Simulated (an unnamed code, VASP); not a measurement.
**Cross-check of NaH3O2 (Pbca) between VASP and the unnamed code**

One calculation is typed for both programs; each brings its own data sets. How far apart do they land? Of the first pair: The structure shown is the start of the unnamed-code relaxation below; VASP solves that cell, so the two are compared at the walk's first step.

Method: plane waves, with VASP 6.6.1 beside it; PBEsol, in the unnamed code.

### Step 1. Set-up

The cell holds 48 atoms: 8 Na, 24 H and 16 O. Cell: a = 6.002 Å, b = 11.253 Å, c = 6.116 Å, α = 90.0°, β = 90.0°, γ = 90.0°.

### Step 2. The unnamed code: relaxation, PBEsol

The unnamed code runs on its default PAW (the set named soft_2) files.

The two programs are compared at the cell with which this relaxation starts, whose forces are those of its first step.

Contents of input.yaml:

```yaml
crystal:
  lattice:
    - [6.0017707, 0.0, 0.0]
    - [0.0, 11.2530203, 0.0]
    - [0.0, 0.0, 6.1164744]
  atoms:
    - { symbol: Na, position: [0.69959411, 0.55592503, 0.85810648] }
    - { symbol: Na, position: [0.19959411, 0.94407497, 0.14189352] }
    - { symbol: Na, position: [0.80040589, 0.44407497, 0.35810648] }
    - { symbol: Na, position: [0.30040589, 0.05592503, 0.64189352] }
    - { symbol: Na, position: [0.30040589, 0.44407497, 0.14189352] }
    - { symbol: Na, position: [0.80040589, 0.05592503, 0.85810648] }
    - { symbol: Na, position: [0.19959411, 0.55592503, 0.64189352] }
    - { symbol: Na, position: [0.69959411, 0.94407497, 0.35810648] }
    - { symbol: H, position: [0.8727397, 0.71323237, 0.56793797] }
    - { symbol: H, position: [0.3727397, 0.78676763, 0.43206203] }
    - { symbol: H, position: [0.6272603, 0.28676763, 0.06793797] }
    - { symbol: H, position: [0.1272603, 0.21323237, 0.93206203] }
    - { symbol: H, position: [0.1272603, 0.28676763, 0.43206203] }
    - { symbol: H, position: [0.6272603, 0.21323237, 0.56793797] }
    - { symbol: H, position: [0.3727397, 0.71323237, 0.93206203] }
    - { symbol: H, position: [0.8727397, 0.78676763, 0.06793797] }
    - { symbol: H, position: [0.43165988, 0.86556719, 0.71657553] }
    - { symbol: H, position: [0.93165988, 0.63443281, 0.28342447] }
    - { symbol: H, position: [0.06834012, 0.13443281, 0.21657553] }
    - { symbol: H, position: [0.56834012, 0.36556719, 0.78342447] }
    - { symbol: H, position: [0.56834012, 0.13443281, 0.28342447] }
    - { symbol: H, position: [0.06834012, 0.36556719, 0.71657553] }
    - { symbol: H, position: [0.93165988, 0.86556719, 0.78342447] }
    - { symbol: H, position: [0.43165988, 0.63443281, 0.21657553] }
    - { symbol: H, position: [0.60149495, 0.6299645, 0.43099133] }
    - { symbol: H, position: [0.10149495, 0.8700355, 0.56900867] }
    - { symbol: H, position: [0.89850505, 0.3700355, 0.93099133] }
    - { symbol: H, position: [0.60149495, 0.8700355, 0.93099133] }
    - { symbol: H, position: [0.39850505, 0.3700355, 0.56900867] }
    - { symbol: H, position: [0.89850505, 0.1299645, 0.43099133] }
    - { symbol: H, position: [0.10149495, 0.6299645, 0.06900867] }
    - { symbol: H, position: [0.39850505, 0.1299645, 0.06900867] }
    - { symbol: O, position: [0.55606575, 0.11882674, 0.12152059] }
    - { symbol: O, position: [0.85369916, 0.87093229, 0.0362716] }
    - { symbol: O, position: [0.14630084, 0.37093229, 0.4637284] }
    - { symbol: O, position: [0.64630084, 0.12906771, 0.5362716] }
    - { symbol: O, position: [0.64630084, 0.37093229, 0.0362716] }
    - { symbol: O, position: [0.14630084, 0.12906771, 0.9637284] }
    - { symbol: O, position: [0.85369916, 0.62906771, 0.5362716] }
    - { symbol: O, position: [0.35369916, 0.87093229, 0.4637284] }
    - { symbol: O, position: [0.44393425, 0.88117326, 0.87847941] }
    - { symbol: O, position: [0.94393425, 0.61882674, 0.12152059] }
    - { symbol: O, position: [0.05606575, 0.11882674, 0.37847941] }
    - { symbol: O, position: [0.55606575, 0.38117326, 0.62152059] }
    - { symbol: O, position: [0.44393425, 0.61882674, 0.37847941] }
    - { symbol: O, position: [0.05606575, 0.38117326, 0.87847941] }
    - { symbol: O, position: [0.94393425, 0.88117326, 0.62152059] }
    - { symbol: O, position: [0.35369916, 0.62906771, 0.9637284] }
basis:
  ecutwfc: 420
  xc_grid: 2
hamiltonian:
  xc: pbesol
kpoints:
  mp_grid: { grid: [5, 3, 5] }
scf:
  occupations: { method: fermi_dirac, width: 0.01 }
  max_iter: 150
output:
  forces: true
  stress: true
relax:
  f_tol: 0.01
  max_steps: 60
  cell: {}
checkpoint:
  write: "../pbesol.run"
  compress: false
  write_wavefunctions: false
  write_every: 100000
```

On the command line:

```bash
> dft run input.yaml --threads 4 --pin off --max-ram 6594MiB --backend cpu --events-out ev --progress --plain --runs-dir out
```

Numbers of over 12 decimals in the logs are rounded to 6 here.

What it wrote:

```text
Engine: dft, x86_64-unknown-linux-gnu
Pseudopotentials: kind: paw
Pseudopotential: Na, paw, valence charge 9, recommended cutoff 420 eV (normal), Na.paw
Pseudopotential: H, paw, valence charge 1, recommended cutoff 420 eV (normal), H.paw
Pseudopotential: O, paw, valence charge 6, recommended cutoff 420 eV (normal), O.paw
Functional definition: PBEsol
  exchange = pbesol_x
  correlation = pbesol_c
Crystal: 48 atoms, lattice volume = 413.095 Å³
Basis set: ecut = 420 eV, 8065 PW (Γ), exchange–correlation on 90×160×90 points (8 copies of the dense FFT grid, shifted against one another)
Bands: 144, of which v1, the nominal top of the filled ones, is band 96 counted from 1 (95 counted from 0)
Symmetry: 8 space group operations
Space group: Pbca (ITA 61), of the structure as read, at distance tolerance 7.4e-5 Å
k-points: 18 of 75
Non-local potential: Na, projectors of the file, l = 0: 3, l = 1: 2, l = 2: 1
Non-local potential: H, projectors of the file, l = 0: 2, l = 1: 1
Non-local potential: O, projectors of the file, l = 0: 2, l = 1: 2, l = 2: 1
PAW form: soft (Blöchl's): semilocal exchange-correlation on the pseudo side does not see the compensation charge
PAW frozen core: Na, regenerated for the run's functional, and the local potential with it (the file was generated under x = pbe(κ = 0.804, μ = 0.219515), c = pbe(β = 0.066725))
PAW frozen core: O, regenerated for the run's functional, and the local potential with it (the file was generated under x = pbe(κ = 0.804, μ = 0.219515), c = pbe(β = 0.066725))
PAW one-centre angular grid: Na, 110 points (default); XC on 64 Gauss nodes
PAW one-centre angular grid: H, 110 points (default); XC on 64 Gauss nodes
PAW one-centre angular grid: O, 110 points (default); XC on 64 Gauss nodes
Initial density: superposition of atomic densities (neutral atoms: chi_scale 0, normalization atom), corrected by the library's trained network
Initial wavefunctions: pseudopotential atomic-orbital guess
Functional: x = pbesol(κ = 0.804, μ = 0.123457), c = pbesol(β = 0.046)
SCF iter   1: F=—  HF=-21175.482807 eV  |F-HF|=—  |Δ(HF+E_count)|=         —  Δρ=8.64e-3  dr2=2.22e-1  ethr=1.77e-3  ⟨swp⟩=6.0  Hψ=11038  notcnv=0  defer=187
preconditioner: auto → Resta (q_TF=auto, 2.401 Å⁻¹)  ε∞=2.3  [insulator: Δε(μ)=4.396 eV  Ē_g=21.137 eV  σ=0.010 eV  W_gap=1.00  n_scr=108 (ndim 8)  ℏωp=24.2 eV  f_vac=0.132  D(μ)=0.00/eV (n_scr^D=0)  ε∞_Penn≈2.3]
SCF iter   2: F=—  HF=-21175.409737 eV  |F-HF|=—  |Δ(HF+E_count)|=   7.31e-2  Δρ=2.69e-3  dr2=1.23e-2  ethr=1.15e-4  ⟨swp⟩=2.0  Hψ=3939  notcnv=0  defer=765
SCF iter   3: F=—  HF=-21175.408659 eV  |F-HF|=—  |Δ(HF+E_count)|=   1.08e-3  Δρ=1.27e-3  dr2=3.33e-3  ethr=6.38e-6  ⟨swp⟩=2.6  Hψ=3893  notcnv=0  defer=765
SCF iter   4: F=—  HF=-21175.409860 eV  |F-HF|=—  |Δ(HF+E_count)|=   1.20e-3  Δρ=4.49e-4  dr2=5.28e-4  ethr=1.73e-6  ⟨swp⟩=2.0  Hψ=2646  notcnv=0  defer=765
SCF iter   5: F=—  HF=-21175.409973 eV  |F-HF|=—  |Δ(HF+E_count)|=   1.13e-4  Δρ=1.21e-4  dr2=4.19e-5  ethr=2.75e-7  ⟨swp⟩=2.8  Hψ=4235  notcnv=0  defer=765
SCF iter   6: F=—  HF=-21175.409861 eV  |F-HF|=—  |Δ(HF+E_count)|=   1.12e-4  Δρ=4.51e-5  dr2=5.63e-6  ethr=2.18e-8  ⟨swp⟩=2.8  Hψ=4032  notcnv=0  defer=765
SCF iter   7: F=—  HF=-21175.409870 eV  |F-HF|=—  |Δ(HF+E_count)|=   8.71e-6  Δρ=1.18e-5  dr2=4.33e-7  ethr=2.93e-9  ⟨swp⟩=2.7  Hψ=3828  notcnv=0  defer=765
SCF iter   8: F=-21175.409870 eV  HF=-21175.409870 eV  |F-HF|=3.78e-8  |Δ(HF+E_count)|=   2.55e-7  Δρ=2.07e-6  dr2=1.69e-8  ethr=5.21e-11  ⟨swp⟩=4.9  Hψ=7390  notcnv=0
SCF 1 converged in 8 iterations: F = -21175.409870 eV  dr2 = 1.69e-8
  greatest PAW one-centre occupation: 0.999 electrons in one spin orbital (limit 2), on the Na atom at site 7 (counted from 0), in its partial waves of l = 0
relax step   1: F+E_penalty+E_count = -21175.40986983 eV  Δ(F+E_penalty+E_count) = +0.000e0 eV  max|allowed force component| = 4.998e-1 eV/Å  Δτ_max = 0.0000 Å  P = +2.032 GPa  Ω = 413.095 Å³  (8 SCF iters, dr2 threshold 1.00e-7 eV, accepted)
Crystal: 48 atoms, lattice volume = 416.757 Å³
Basis set: ecut = 420 eV, 8197 PW (Γ), exchange–correlation on 90×160×90 points (8 copies of the dense FFT grid, shifted against one another)
Initial density: handed on by an earlier stage of this run
Initial wavefunctions: those handed on with the density
iter 1 solved again at ethr=1.73e-5 eV; its pass at ethr=3.10e-3 eV (dr2=3.32e-2 eV) is discarded
SCF iter   1: F=—  HF=-21175.513624 eV  |F-HF|=—  |Δ(HF+E_count)|=         —  Δρ=3.89e-3  dr2=3.39e-2  ethr=1.73e-5  ⟨swp⟩=4.3  Hψ=10618  notcnv=0
preconditioner: auto → Resta (q_TF=auto, 2.398 Å⁻¹)  ε∞=2.3  [insulator: Δε(μ)=4.416 eV  Ē_g=21.080 eV  σ=0.010 eV  W_gap=1.00  n_scr=108 (ndim 8)  ℏωp=24.1 eV  f_vac=0.128  D(μ)=0.00/eV (n_scr^D=0)  ε∞_Penn≈2.3]
[...]
basis re-selected at this cell: Δ(F+E_penalty+E_count) = -7.588e-4 eV, ΔP = +0.000 GPa vs the last step (what re-selecting the basis moved, of the pressure what is left beyond the Pulay correction that the steps carried, after the strain that the cell walked since its last selection, with what the two solves' SCF thresholds leave and, on support functions, any second-order correction that the steps lacked; it is no m [...]
SCF converged after 5 iterations
Free energy (F): -21175.656824 eV
Harris-Foulkes:  -21175.656824 eV  (|F-HF|=2.95e-10)
Internal energy: -21175.656824 eV  (E = F + TS)
E sigma→0 (E₀):  -21175.656824 eV
Fermi energy:    2.895146 eV
--- Per-component energies (eV) ---
  E_band       = -2423.754178
  E_kinetic    = 4105.182684
  E_local      = -17739.622930  (includes V_loc(G=0)·N_el)
  E_nonlocal   = 1741.374848
  E_hartree    = 6272.198203
  E_xc         = -1686.767540
  E_vxc        = -2171.139707  (∫ρ·V_xc dr)
  E_paw        = -4482.858071  (= ΣΔE_a)
  E_vpaw       = -903.959382  (= ΣTr[D̂ρ^β])
  E_aug_tail   = 0.013826  (compensation charges beyond the density's cutoff)
  E_ewald      = -9386.180000
  E_core_change = 1.002157  (= ΣΔE_core)
  E_smearing   = -0.000000  (= −TS)
  E_closure    = 0.000000  (closes the sum)
  Σ components = -21175.656824   (vs F -21175.656824, Δ=0.00e0)
--- Forces (eV/Å), atoms counted from 1 ---
  atom   1  Na    -0.00048661     0.00003159    -0.00032445
  atom   2  Na    -0.00048661    -0.00003159     0.00032445
  atom   3  Na     0.00048661    -0.00003159    -0.00032445
  atom   4  Na     0.00048661     0.00003159     0.00032445
  atom   5  Na     0.00048661    -0.00003159     0.00032445
  atom   6  Na     0.00048661     0.00003159    -0.00032445
  atom   7  Na    -0.00048661     0.00003159     0.00032445
  atom   8  Na    -0.00048661    -0.00003159    -0.00032445
  atom   9  H      0.00041419    -0.00031060    -0.00021472
  atom  10  H      0.00041419     0.00031060     0.00021472
  atom  11  H     -0.00041419     0.00031060    -0.00021472
  atom  12  H     -0.00041419    -0.00031060     0.00021472
  atom  13  H     -0.00041419     0.00031060     0.00021472
  atom  14  H     -0.00041419    -0.00031060    -0.00021472
  atom  15  H      0.00041419    -0.00031060     0.00021472
  atom  16  H      0.00041419     0.00031060    -0.00021472
  atom  17  H      0.00140734     0.00017083     0.00135904
  atom  18  H      0.00140734    -0.00017083    -0.00135904
  atom  19  H     -0.00140734    -0.00017083     0.00135904
  atom  20  H     -0.00140734     0.00017083    -0.00135904
  atom  21  H     -0.00140734    -0.00017083    -0.00135904
  atom  22  H     -0.00140734     0.00017083     0.00135904
  atom  23  H      0.00140734     0.00017083    -0.00135904
  atom  24  H      0.00140734    -0.00017083     0.00135904
[...]
atom  41  O      0.00016897    -0.00050048     0.00037956
  atom  42  O      0.00016897     0.00050048    -0.00037956
  atom  43  O     -0.00016897     0.00050048     0.00037956
  atom  44  O     -0.00016897    -0.00050048    -0.00037956
  atom  45  O      0.00016897     0.00050048     0.00037956
  atom  46  O     -0.00016897    -0.00050048     0.00037956
  atom  47  O      0.00016897    -0.00050048    -0.00037956
  atom  48  O     -0.00027759     0.00065449    -0.00036567
  max |Σ_I F_I| component: 8.67e-19 eV/Å
--- Stress (GPa, compression-positive) ---
        0.009181      -0.000000       0.000000
       -0.000000      -0.000089       0.000000
        0.000000       0.000000      -0.013041
  P = ⅓ Tr σ = -0.0013 GPa (-0.013 kbar)
--- Relaxed structure (17 steps of the walk, 16 accepted, 3 SCFs on fresh bases) ---
  F+E_penalty+E_count = -21175.65682364 eV   max|allowed force component| = 1.942e-3 eV/Å   (the final SCF, on the basis selected at the relaxed cell)
  cell:  # Å, volume = 420.5331 Å³
    - [6.185895, 0, 0]
    - [0, 11.269450, 0]
    - [0, 0, 6.032467]
  atoms:
    - { symbol: Na, position: [0.686825, 0.564527, 0.855567] }
    - { symbol: Na, position: [0.186825, 0.935473, 0.144433] }
    - { symbol: Na, position: [0.813175, 0.435473, 0.355567] }
    - { symbol: Na, position: [0.313175, 0.064527, 0.644433] }
    - { symbol: Na, position: [0.313175, 0.435473, 0.144433] }
    - { symbol: Na, position: [0.813175, 0.064527, 0.855567] }
    - { symbol: Na, position: [0.186825, 0.564527, 0.644433] }
    - { symbol: Na, position: [0.686825, 0.935473, 0.355567] }
    - { symbol: H, position: [0.871896, 0.709661, 0.553309] }
    - { symbol: H, position: [0.371896, 0.790339, 0.446691] }
    - { symbol: H, position: [0.628104, 0.290339, 0.053309] }
    - { symbol: H, position: [0.128104, 0.209661, 0.946691] }
    - { symbol: H, position: [0.128104, 0.290339, 0.446691] }
    - { symbol: H, position: [0.628104, 0.209661, 0.553309] }
    - { symbol: H, position: [0.371896, 0.709661, 0.946691] }
    - { symbol: H, position: [0.871896, 0.790339, 0.053309] }
    - { symbol: H, position: [0.416367, 0.863399, 0.728698] }
    - { symbol: H, position: [0.916367, 0.636601, 0.271302] }
    - { symbol: H, position: [0.083633, 0.136601, 0.228698] }
    - { symbol: H, position: [0.583633, 0.363399, 0.771302] }
    - { symbol: H, position: [0.583633, 0.136601, 0.271302] }
    - { symbol: H, position: [0.083633, 0.363399, 0.728698] }
    - { symbol: H, position: [0.916367, 0.863399, 0.771302] }
    - { symbol: H, position: [0.416367, 0.636601, 0.228698] }
    - { symbol: H, position: [0.599093, 0.634415, 0.435914] }
    - { symbol: H, position: [0.099093, 0.865585, 0.564086] }
    - { symbol: H, position: [0.900907, 0.365585, 0.935914] }
    - { symbol: H, position: [0.599093, 0.865585, 0.935914] }
    - { symbol: H, position: [0.400907, 0.365585, 0.564086] }
    - { symbol: H, position: [0.900907, 0.134415, 0.435914] }
    - { symbol: H, position: [0.099093, 0.634415, 0.064086] }
    - { symbol: H, position: [0.400907, 0.134415, 0.064086] }
    - { symbol: O, position: [0.562624, 0.136185, 0.101886] }
    - { symbol: O, position: [0.844502, 0.875429, 0.020276] }
    - { symbol: O, position: [0.155498, 0.375429, 0.479724] }
    - { symbol: O, position: [0.655498, 0.124571, 0.520276] }
    - { symbol: O, position: [0.655498, 0.375429, 0.020276] }
    - { symbol: O, position: [0.155498, 0.124571, 0.979724] }
    - { symbol: O, position: [0.844502, 0.624571, 0.520276] }
    - { symbol: O, position: [0.344502, 0.875429, 0.479724] }
    - { symbol: O, position: [0.437376, 0.863815, 0.898114] }
    - { symbol: O, position: [0.937376, 0.636185, 0.101886] }
    - { symbol: O, position: [0.062624, 0.136185, 0.398114] }
    - { symbol: O, position: [0.562624, 0.363815, 0.601886] }
    - { symbol: O, position: [0.437376, 0.636185, 0.398114] }
    - { symbol: O, position: [0.062624, 0.363815, 0.898114] }
    - { symbol: O, position: [0.937376, 0.863815, 0.601886] }
    - { symbol: O, position: [0.344502, 0.624571, 0.979724] }
```

Elapsed: 5 min, on 4 threads of Intel Xeon Platinum 8488C (Sapphire Rapids), shared host; peak memory 2 GiB.

[end of part 1 of 2]

[Lines on the potential files, build, host, timing and source positions are cut from VASP's logs without a mark.]

[Logs are printed without paths, hosts, clocks, repeated set-up lines and the standing remarks that a program may print on its own settings, such as how far it seeks lower states.]

[Hosts, paths, dates, database ids (printed as entryN), source tags and the programs' standing remarks are cut or masked in the printed files.]

[VASP runs that did not converge can be left out without a line of their own.]
